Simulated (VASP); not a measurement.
## Core-hole spectrum of MoS2

What does the core hole do to the absorption edge in MoS2? The cell has space group P6_3/mmc. The start is a cell from a database of measured crystal structures.

Calculated with VASP 6.6.1; PBE, no spin polarisation; plane waves and PAW (Mo_sv, Mo_sv, S), in the first sound run; inputs show where later runs differ.

The database entry behind the starting cell differs from later determinations by our own check (about 0.3 % long), so it need not match the best structure at ambient conditions.

### 1. The structure

The cell holds 54 atoms: 18 Mo and 36 S. Cell: a = 9.507 Å, b = 9.507 Å, c = 12.324 Å, α = 90.0°, β = 90.0°, γ = 120.0°. It derives from MoS2, repeated 3×3×1. Nearest the centre at fractional (0.111, 0.222, 0.250): Mo1 at 0.00 Å, S28 at 2.41 Å, S46 at 2.41 Å, S34 at 2.41 Å, S52 at 2.41 Å, S47 at 2.41 Å, S29 at 2.41 Å, Mo4 at 3.17 Å.

### 2. Supercell without a hole

The cell without a hole gives, with ICORELEVEL = 1, the Kohn-Sham core levels of the initial state. It is a supercell, which puts a hole 9.5 Å from its nearest image.

File INCAR:

```
SYSTEM = MoS2
PREC = Accurate
ENCUT = 400
EDIFF = 1E-05
NELM = 100
ISMEAR = 0
SIGMA = 0.05
LREAL = Auto
ALGO = Fast
GGA = PE
NBANDS = 272
LASPH = .TRUE.
LWAVE = .FALSE.
LCHARG = .FALSE.
NCORE = 8
ICORELEVEL = 1
```

File POSCAR:

```
MoS2
1.0
    9.5070000000      0.0000000000      0.0000000000
   -4.7535000000      8.2333035138      0.0000000000
    0.0000000000      0.0000000000     12.3240000000
Mo Mo S
1 17 36
Direct
    0.1111111111      0.2222222222      0.2500000000
    0.1111111111      0.5555555556      0.2500000000
    0.1111111111      0.8888888889      0.2500000000
    0.4444444444      0.2222222222      0.2500000000
    0.4444444444      0.5555555556      0.2500000000
    0.4444444444      0.8888888889      0.2500000000
    0.7777777778      0.2222222222      0.2500000000
    0.7777777778      0.5555555556      0.2500000000
    0.7777777778      0.8888888889      0.2500000000
    0.2222222222      0.1111111111      0.7500000000
    0.2222222222      0.4444444444      0.7500000000
    0.2222222222      0.7777777778      0.7500000000
    0.5555555556      0.1111111111      0.7500000000
    0.5555555556      0.4444444444      0.7500000000
    0.5555555556      0.7777777778      0.7500000000
    0.8888888889      0.1111111111      0.7500000000
    0.8888888889      0.4444444444      0.7500000000
    0.8888888889      0.7777777778      0.7500000000
    0.1111111111      0.2222222222      0.6230000000
    0.1111111111      0.5555555556      0.6230000000
    0.1111111111      0.8888888889      0.6230000000
    0.4444444444      0.2222222222      0.6230000000
    0.4444444444      0.5555555556      0.6230000000
    0.4444444444      0.8888888889      0.6230000000
    0.7777777778      0.2222222222      0.6230000000
    0.7777777778      0.5555555556      0.6230000000
    0.7777777778      0.8888888889      0.6230000000
    0.2222222222      0.1111111111      0.1230000000
    0.2222222222      0.4444444444      0.1230000000
    0.2222222222      0.7777777778      0.1230000000
    0.5555555556      0.1111111111      0.1230000000
    0.5555555556      0.4444444444      0.1230000000
    0.5555555556      0.7777777778      0.1230000000
    0.8888888889      0.1111111111      0.1230000000
    0.8888888889      0.4444444444      0.1230000000
    0.8888888889      0.7777777778      0.1230000000
    0.1111111111      0.2222222222      0.8770000000
    0.1111111111      0.5555555556      0.8770000000
    0.1111111111      0.8888888889      0.8770000000
    0.4444444444      0.2222222222      0.8770000000
    0.4444444444      0.5555555556      0.8770000000
    0.4444444444      0.8888888889      0.8770000000
    0.7777777778      0.2222222222      0.8770000000
    0.7777777778      0.5555555556      0.8770000000
    0.7777777778      0.8888888889      0.8770000000
    0.2222222222      0.1111111111      0.3770000000
    0.2222222222      0.4444444444      0.3770000000
    0.2222222222      0.7777777778      0.3770000000
    0.5555555556      0.1111111111      0.3770000000
    0.5555555556      0.4444444444      0.3770000000
    0.5555555556      0.7777777778      0.3770000000
    0.8888888889      0.1111111111      0.3770000000
    0.8888888889      0.4444444444      0.3770000000
    0.8888888889      0.7777777778      0.3770000000
```

File KPOINTS:

```
Automatic mesh
0
Gamma
2 2 2
0 0 0
```

Potentials, in the order of the species: Mo_sv, Mo_sv and S (PBE family, release 64).

Run with:

```
mpirun -np 8 vasp_std
```

Output:

```text
[banner, memory and clock lines left out]
running    8 mpi-ranks, on    1 nodes
 distrk:  each k-point on    8 cores,    1 groups
 distr:  one band on    8 cores,    1 groups

 POSCAR found type information on POSCAR MoMoS
 POSCAR found :  3 types and      54 ions
|                                                                             |
|           W    W    AA    RRRRR   N    N  II  N    N   GGGG   !!!           |
|           W    W   A  A   R    R  NN   N  II  NN   N  G    G  !!!           |
|           W    W  A    A  R    R  N N  N  II  N N  N  G       !!!           |
|           W WW W  AAAAAA  RRRRR   N  N N  II  N  N N  G  GGG   !            |
|           WW  WW  A    A  R   R   N   NN  II  N   NN  G    G                |
|           W    W  A    A  R    R  N    N  II  N    N   GGGG   !!!           |
|                                                                             |
|     For optimal performance we recommend to set                             |
|       NCORE = 2 up to number-of-cores-per-socket                            |
|     NCORE specifies how many cores store one orbital (NPAR=cpu/NCORE).      |
|     This setting can greatly improve the performance of VASP for DFT.       |
|     The default, NCORE=1 might be grossly inefficient on modern             |
|     multi-core architectures or massively parallel machines. Do your        |
|     Unfortunately you need to use the default for GW and RPA                |
|     calculations (for HF NCORE is supported but not extensively tested      |
|     yet).                                                                   |
|                                                                             |

 LDA part: xc-table for (Slater+PW92), standard interpolation
 POSCAR, INCAR and KPOINTS ok, starting setup
 FFT: planning ... GRIDC
 FFT: planning ... GRID_SOFT
 FFT: planning ... GRID
 WAVECAR not read
 entering main loop
       N       E                     dE             d eps       ncg     rms          rms(c)
DAV:   1     0.392876321261E+04    0.39288E+04   -0.22944E+05  2568   0.134E+03
DAV:   2    -0.100697731114E+03   -0.40295E+04   -0.39114E+04  2656   0.377E+02
DAV:   3    -0.408249078356E+03   -0.30755E+03   -0.30385E+03  2696   0.890E+01
DAV:   4    -0.418669639458E+03   -0.10421E+02   -0.10349E+02  2632   0.162E+01
DAV:   5    -0.419058105751E+03   -0.38847E+00   -0.38744E+00  3000   0.288E+00    0.102E+02
RMM:   6    -0.396080029961E+03    0.22978E+02   -0.18538E+02  2427   0.208E+01    0.334E+01
RMM:   7    -0.392170630080E+03    0.39094E+01   -0.20711E+01  2334   0.775E+00    0.213E+01
RMM:   8    -0.392572176696E+03   -0.40155E+00   -0.10518E+01  2555   0.434E+00    0.341E+00
RMM:   9    -0.392523492615E+03    0.48684E-01   -0.26434E+00  2674   0.213E+00    0.282E+00
RMM:  10    -0.392477922637E+03    0.45570E-01   -0.55827E-01  2750   0.112E+00    0.554E-01
RMM:  11    -0.392487217968E+03   -0.92953E-02   -0.12984E-01  2995   0.431E-01    0.477E-01
RMM:  12    -0.392489072799E+03   -0.18548E-02   -0.40334E-02  2932   0.249E-01    0.230E-01
RMM:  13    -0.392488648968E+03    0.42383E-03   -0.75224E-03  2776   0.111E-01    0.945E-02
RMM:  14    -0.392488890488E+03   -0.24152E-03   -0.33174E-03  2879   0.623E-02    0.753E-02
RMM:  15    -0.392488934882E+03   -0.44393E-04   -0.87018E-04  2833   0.350E-02    0.492E-02
RMM:  16    -0.392488953072E+03   -0.18190E-04   -0.25512E-04  2343   0.167E-02    0.195E-02
RMM:  17    -0.392488957488E+03   -0.44159E-05   -0.84045E-05  2000   0.917E-03
   1 F= -.39248896E+03 E0= -.39248896E+03  d E =-.473115E-26
```

The job ended after 81 s (8 MPI ranks of Intel Xeon 6975P-C (Granite Rapids), shared host; peak memory 2 GiB; 11 min of CPU time).

The logs omit lines about the potential files and the build; timing stands in the text.

[end of part 1 of 4]

[Lines on the potential files, build, host, timing and source positions are cut from VASP's logs without a mark.]

[Logs are printed without paths, hosts, clocks, repeated set-up lines and the standing remarks that a program may print on its own settings, such as how far it seeks lower states.]

[Hosts, paths, dates, database ids (printed as entryN), source tags and the programs' standing remarks are cut or masked in the printed files.]
